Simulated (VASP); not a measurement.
# YB6 (Pm-3m) in VASP: relaxation of the atoms with PBEsol+D3(BJ)

Aim: the relaxation of the atoms of YB6 with PBEsol+D3(BJ).

All numbers are computed with VASP 6.6.1; they aren't measurements. Logs are shortened: lines on timing, memory, paths and dates and some standing lists are left out, and cuts for length are marked.

## 1. The cell of the first run

Symmetry: Pm-3m, No. 221, cubic system. The conventional cell has a = 4.089 Å, b = 4.089 Å, c = 4.089 Å, α = 90.00°, β = 90.00°, γ = 90.00°. Within 4.1 Å of Y (site symmetry m-3m) lie 24 B at 3.00 Å and 6 Y at 4.09 Å. B (site symmetry 4mm) has 5 B at 1.62 to 1.74 Å within 2.2 Å.

## 2. Relaxation of the atoms, PBEsol+D3(BJ) (9.77 Å³/atom)

Contents of INCAR:

```
PREC = Accurate
ENCUT = 450
EDIFF = 1E-7
ISMEAR = 0
SIGMA = 0.1
LREAL = False
LASPH = True
NELM = 120
ALGO = Normal
ISIF = 2
LWAVE = False
LCHARG = False
GGA = PS
IVDW = 12
IBRION = 2
NSW = 50
EDIFFG = -0.01
GGA_COMPAT = False
NELMIN = 4
```

Contents of KPOINTS:

```
Automatic mesh
0
Gamma
  10 10 10
```

Contents of POSCAR:

```
YB6
1.0
    4.0888634030      0.0000000000      0.0000000000
    0.0000000000      4.0888634030      0.0000000000
    0.0000000000      0.0000000000      4.0888634030
Y B
1 6
Direct
    0.0000000000      0.0000000000      0.0000000000
    0.1985631926      0.5000000000      0.5000000000
    0.5000000000      0.1985631926      0.5000000000
    0.8014368074      0.5000000000      0.5000000000
    0.5000000000      0.8014368074      0.5000000000
    0.5000000000      0.5000000000      0.1985631926
    0.5000000000      0.5000000000      0.8014368074
```

Potentials or basis: VASP PAW PBE potentials, release 64 (Y_sv, B).

The run is started by

```console
cat potpaw_PBE.64/Y_sv/POTCAR potpaw_PBE.64/B/POTCAR > POTCAR
mpirun -np 1 vasp_std > vasp.out
```

OUTCAR:

```text
PREC = Accurate
   ENCUT = 450
   EDIFF = 1E-7
   ISMEAR = 0
   LREAL = False
   LASPH = True
   NELM = 120
   ISIF = 2
   GGA = PS
   IVDW = 12
   IBRION = 2
   NSW = 50
   EDIFFG = -0.01
   NELMIN = 4
 IVDW          = 12

 ion  position               nearest neighbor table
   1  0.000  0.000  0.000-   2 3.00   3 3.00   4 3.00   5 3.00   6 3.00   7 3.00   2 3.00   3 3.00
                             4 3.00   5 3.00   2 3.00   4 3.00   6 3.00   7 3.00   2 3.00   4 3.00
   2  0.199  0.500  0.500-   4 1.62   3 1.74   5 1.74   6 1.74   7 1.74   1 3.00   1 3.00   1 3.00
                             1 3.00
   3  0.500  0.199  0.500-   5 1.62   4 1.74   2 1.74   6 1.74   7 1.74   1 3.00   1 3.00   1 3.00
                             1 3.00
   4  0.801  0.500  0.500-   2 1.62   3 1.74   5 1.74   6 1.74   7 1.74   1 3.00   1 3.00   1 3.00
                             1 3.00
   5  0.500  0.801  0.500-   3 1.62   2 1.74   4 1.74   6 1.74   7 1.74   1 3.00   1 3.00   1 3.00
                             1 3.00
   6  0.500  0.500  0.199-   7 1.62   3 1.74   4 1.74   5 1.74   2 1.74   1 3.00   1 3.00   1 3.00
                             1 3.00
   7  0.500  0.500  0.801-   6 1.62   3 1.74   4 1.74   5 1.74   2 1.74   1 3.00   1 3.00   1 3.00
                             1 3.00

  LATTYP: Found a simple cubic cell.
 ALAT       =     4.0888634030

  Lattice vectors:

 A1 = (   4.0888634030,   0.0000000000,   0.0000000000)
 A2 = (   0.0000000000,   4.0888634030,   0.0000000000)
 A3 = (   0.0000000000,   0.0000000000,   4.0888634030)

Analysis of symmetry for initial positions (statically):
=====================================================================
 Subroutine PRICEL returns:
 Original cell was already a primitive cell.

 Routine SETGRP: Setting up the symmetry group for a
 simple cubic supercell.

 Subroutine GETGRP returns: Found 48 space group operations
 (whereof 48 operations were pure point group operations)
 out of a pool of 48 trial point group operations.

The static configuration has the point symmetry O_h .

Analysis of symmetry for dynamics (positions and initial velocities):
=====================================================================
 Subroutine PRICEL returns:
 Original cell was already a primitive cell.

 Routine SETGRP: Setting up the symmetry group for a
 simple cubic supercell.

 Subroutine GETGRP returns: Found 48 space group operations
 (whereof 48 operations were pure point group operations)
 out of a pool of 48 trial point group operations.

The dynamic configuration has the point symmetry O_h .

 Subroutine INISYM returns: Found 48 space group operations
 (whereof 48 operations are pure point group operations),
 and found     1 'primitive' translations

----------------------------------------------------------------------------------------

                                     Primitive cell

  volume of cell :      68.3609

  direct lattice vectors                    reciprocal lattice vectors
     4.088863403  0.000000000  0.000000000     0.244566742  0.000000000  0.000000000
     0.000000000  4.088863403  0.000000000     0.000000000  0.244566742  0.000000000
     0.000000000  0.000000000  4.088863403     0.000000000  0.000000000  0.244566742

  length of vectors
     4.088863403  4.088863403  4.088863403     0.244566742  0.244566742  0.244566742

  position of ions in fractional coordinates (direct lattice)
     0.000000000  0.000000000  0.000000000
     0.198563193  0.500000000  0.500000000
     0.500000000  0.198563193  0.500000000
     0.801436807  0.500000000  0.500000000
     0.500000000  0.801436807  0.500000000
     0.500000000  0.500000000  0.198563193
     0.500000000  0.500000000  0.801436807

  ion indices of the primitive-cell ions
   primitive index   ion index
                 1           1
                 2           2
                 3           3
                 4           4
                 5           5
                 6           6
                 7           7

----------------------------------------------------------------------------------------

 KPOINTS: Automatic mesh

Automatic generation of k-mesh.
 Grid dimensions read from file:
 generate k-points for:   10   10   10

 Generating k-lattice:

  Cartesian coordinates                     Fractional coordinates (reciprocal lattice)
     0.024456674  0.000000000  0.000000000     0.100000000  0.000000000  0.000000000
     0.000000000  0.024456674  0.000000000     0.000000000  0.100000000  0.000000000
     0.000000000  0.000000000  0.024456674     0.000000000  0.000000000  0.100000000

  Length of vectors
     0.024456674  0.024456674  0.024456674

  Shift w.r.t. Gamma in fractional coordinates (k-lattice)
     0.000000000  0.000000000  0.000000000

 Subroutine IBZKPT returns following result:
 ===========================================

 Found     56 irreducible k-points:

 Following reciprocal coordinates:
            Coordinates               Weight
  0.000000  0.000000  0.000000      1.000000
  0.100000  0.000000  0.000000      6.000000
  0.200000  0.000000  0.000000      6.000000
  0.300000  0.000000  0.000000      6.000000
  0.400000  0.000000  0.000000      6.000000
  0.500000  0.000000  0.000000      3.000000
[... 16 lines left out ...]
  0.200000  0.100000  0.100000     24.000000
  0.300000  0.100000  0.100000     24.000000
 [... further k-points ...]
   k-points           NKPTS =     56   k-points in BZ     NKDIM =     56   number of bands    NBANDS=     18
   number of dos      NEDOS =    301   number of ions     NIONS =      7
   total plane-waves  NPLWV =  21952
   dimension x,y,z NGX =    28 NGY =   28 NGZ =   28
   dimension x,y,z NGXF=    56 NGYF=   56 NGZF=   56
   ions per type =               1   6
   NGX,Y,Z   is equivalent  to a cutoff of  11.38, 11.38, 11.38 a.u.
   NGXF,Y,Z  is equivalent  to a cutoff of  22.77, 22.77, 22.77 a.u.
 SYSTEM =  unknown system
   PREC   = accura    normal or accurate (medium, high low for compatibility)
   ISTART =      0    job   : 0-new  1-cont  2-samecut
   ICHARG =      2    charge: 1-file 2-atom 10-const
   ISPIN  =      1    spin polarized calculation?
   LNONCOLLINEAR =      F non collinear calculations
   LSORBIT =      F    spin-orbit coupling
   LASPH  =      T    aspherical Exc in radial PAW
   ENCUT  =  450.0 eV  33.07 Ry    5.75 a.u.   7.07  7.07  7.07*2*pi/ulx,y,z
   NELM   =    120;   NELMIN=  4; NELMDL= -5     # of ELM steps
   EDIFF  = 0.1E-06   stopping-criterion for ELM
   LREAL  =      F    real-space projection
   EDIFFG = -.1E-01   stopping-criterion for IOM
   NSW    =     50    number of steps for IOM
   IBRION =      2    ionic relax: 0-MD 1-quasi-New 2-CG
   NFREE  =      1    steps in history (QN), initial steepest desc. (CG)
   ISIF   =      2    stress and relaxation
   ISYM   =      2    0-nonsym 1-usesym 2-fastsym
   POTIM  = 0.5000    time-step for ionic-motion
   TEBEG  =    0.0;   TEEND  =   0.0 temperature during run
   PSTRESS=    0.0 pullay stress
   NELECT =      29.0000    total number of electrons
   NUPDOWN=      -1.0000    fix difference up-down
   EMIN   =  10.00;   EMAX   =-10.00  energy-range for DOS
   EFERMI =   0.00;   METHOD = LEGACY
   ISMEAR =     0;   SIGMA  =   0.10  broadening in eV -4-tet -1-fermi 0-gaus
   EFERMI_NEDOS =   21; number of points for ismear=-14 and -15
   IALGO  =     38    algorithm
   IMIX   =      4    mixing-type and parameters
     AMIX     =   0.40;   BMIX     =  1.00
     AMIX_MAG =   1.60;   BMIX_MAG =  1.00
  volume/ion in A,a.u.               =       9.77        65.90
  Fermi-wavevector in a.u.,A,eV,Ry     =   1.230094  2.324540 20.587394  1.513131
  Thomas-Fermi vector in A             =   2.364956
   LORBIT       =      0    0 simple, 1 ext, 2 COOP (PROOUT), +10 PAW based schemes
   GGA     = PS    functional components
   LHFCALC =     F    Hartree Fock is set to
   AEXX    =    0.0000 exact exchange contribution
   IVDW    =    12    specifies the selected vdW correction
   LEPSILON=     F    determine dielectric tensor
   LRPA    =     F    only Hartree local field effects (RPA)
 conjugate gradient relaxation of ions
 non-spin polarized calculation
 Gauss-broadening in eV      SIGMA  =   0.10
  energy-cutoff  :      450.00
  volume of cell :       68.36
 maximum number of plane-waves:      1503
   NGX = 15   NGY = 15   NGZ = 15

--------------------------------------- Ionic step        1  -------------------------------------------

 number of electron      28.9999999 magnetization

 Free energy of the ion-electron system (eV)
  ---------------------------------------------------
  ext. energy  EPLUGINS =         0.00000000
  ---------------------------------------------------
  free energy    TOTEN  =       -51.85133425 eV

  energy without entropy =      -51.84606047  energy(sigma->0) =      -51.84869736

------------------------ aborting loop because EDIFF is reached ----------------------------------------

 Edisp (eV)   -1.42558

 E8    (eV) :    -0.8870

  FORCE on cell =-STRESS in cart. coord.  units (eV):
  Direction    XX          YY          ZZ          XY          YZ          ZX
  --------------------------------------------------------------------------------------
  -------------------------------------------------------------------------------------
  Total      -2.09227    -2.09227    -2.09227    -0.00000    -0.00000     0.00000
  in kB     -49.03667   -49.03667   -49.03667    -0.00000    -0.00000     0.00000
  external pressure =      -49.04 kB  Pullay stress =        0.00 kB
[... 71 lines left out ...]
  energy  without entropy=      -53.2705124033  energy(sigma->0) =      -53.27313182

--------------------------------------- Ionic step        3  -------------------------------------------

 number of electron      28.9999999 magnetization

 Free energy of the ion-electron system (eV)
  ---------------------------------------------------
  ext. energy  EPLUGINS =         0.00000000
  ---------------------------------------------------
  free energy    TOTEN  =       -51.85157152 eV

  energy without entropy =      -51.84630773  energy(sigma->0) =      -51.84893963

 E-fermi :   6.4676     XC(G=0): -11.3001

 val. band max:        6.4468281633   @ k =   0.2000   0.2000   0.0000
 cond. band min:       6.4778379846   @ k =   0.4000   0.3000   0.1000
 fundamental gap:      0.0310098213
 Fermi energy:         6.4675711608

 k-point     1 :       0.0000    0.0000    0.0000
  band No.  band energies     occupation
      1     -37.5785      2.00000
      2     -17.5295      2.00000
      3     -17.5295      2.00000
      4     -17.5295      2.00000
      5      -9.5812      2.00000
      6      -2.1264      2.00000
[... 10 lines left out ...]
     17       7.5730      0.00000
     18       7.5730      0.00000
[... 466 lines left out ...]
      2     -17.6013      2.00000
      3     -17.5308      2.00000
      4     -17.5292      2.00000
      5      -9.2269      2.00000
      6      -3.9996      2.00000
[... 10 lines left out ...]
     17       8.1608      0.00000
     18       8.3400      0.00000

 [... further k-points ...]

------------------------ aborting loop because EDIFF is reached ----------------------------------------

 Edisp (eV)   -1.42557

 E8    (eV) :    -0.8870

  FORCE on cell =-STRESS in cart. coord.  units (eV):
  Direction    XX          YY          ZZ          XY          YZ          ZX
  --------------------------------------------------------------------------------------
  -------------------------------------------------------------------------------------
  Total      -2.07027    -2.07027    -2.07027    -0.00000    -0.00000    -0.00000
  in kB     -48.52109   -48.52109   -48.52109    -0.00000    -0.00000    -0.00000
  external pressure =      -48.52 kB  Pullay stress =        0.00 kB
[... 22 lines left out ...]
  FREE ENERGIE OF THE ION-ELECTRON SYSTEM (eV)
  ---------------------------------------------------
  free  energy   TOTEN  =       -53.2771368617 eV

  energy  without entropy=      -53.2718730741  energy(sigma->0) =      -53.27450497

 reached required accuracy - stopping structural energy minimisation
```

Wall time 3.6 min (1 thread of Intel Xeon 8259CL, shared host); peak memory 0.22 GiB.

Results:

```
Free energy                : -53.2771 eV
Energy gained by relaxing  : 0.0 meV/atom
Ionic steps                : 3
Pressure after relaxing    : -4.9 GPa
Band gap on the k mesh     : zero (an odd number of electrons rules out a gap without spin polarisation)
Dispersion energy per atom : -0.204 eV
```

Step by step:
| step | energy change (eV) | largest force (eV/Å) | pressure (GPa) |
| --- | --- | --- | --- |
| 1 | 0.0000 | 0.0730 | -4.90 |
| 2 | 0.0012 | 0.1832 | -4.71 |
| 3 | -0.0002 | 0.0002 | -4.85 |

Final structure:
```
CELL_PARAMETERS angstrom
4.08886 0.00000 0.00000
0.00000 4.08886 0.00000
0.00000 0.00000 4.08886
ATOMIC_POSITIONS crystal
Y 0.00000 0.00000 0.00000
B 0.19881 0.50000 0.50000
B 0.50000 0.19881 0.50000
B 0.80119 0.50000 0.50000
B 0.50000 0.80119 0.50000
B 0.50000 0.50000 0.19881
B 0.50000 0.50000 0.80119
```

Levels at points of the mesh, in eV from the Fermi level:
| k point | band 10 | band 11 | band 12 | band 13 | band 14 | band 15 | band 16 | band 17 | band 18 |
| --- | --- | --- | --- | --- | --- | --- | --- | --- | --- |
| (0.00, 0.00, 0.00) | -7.06 | -7.06 | -1.97 | -1.97 | -1.97 | 1.01 | 1.01 | 1.11 | 1.11 |
| (0.50, 0.00, 0.00) | -6.48 | -3.90 | -3.90 | -3.35 | -2.62 | -1.31 | 1.20 | 1.20 | 1.51 |
| (0.50, 0.50, 0.00) | -6.80 | -4.60 | -4.60 | -2.98 | -2.98 | 1.53 | 1.53 | 1.88 | 2.33 |
| (0.50, 0.50, 0.50) | -5.91 | -5.91 | -2.53 | -2.53 | -2.53 | 2.58 | 2.85 | 2.85 | 3.16 |

Caveat: the PAW data sets were made with another functional, which shifts forces and pressure a little; an odd number of electrons without spin polarisation forces a metal; a magnetic or distorted state may lie lower.

The gap in the log of VASP goes by the Fermi energy; the results here count the filled bands.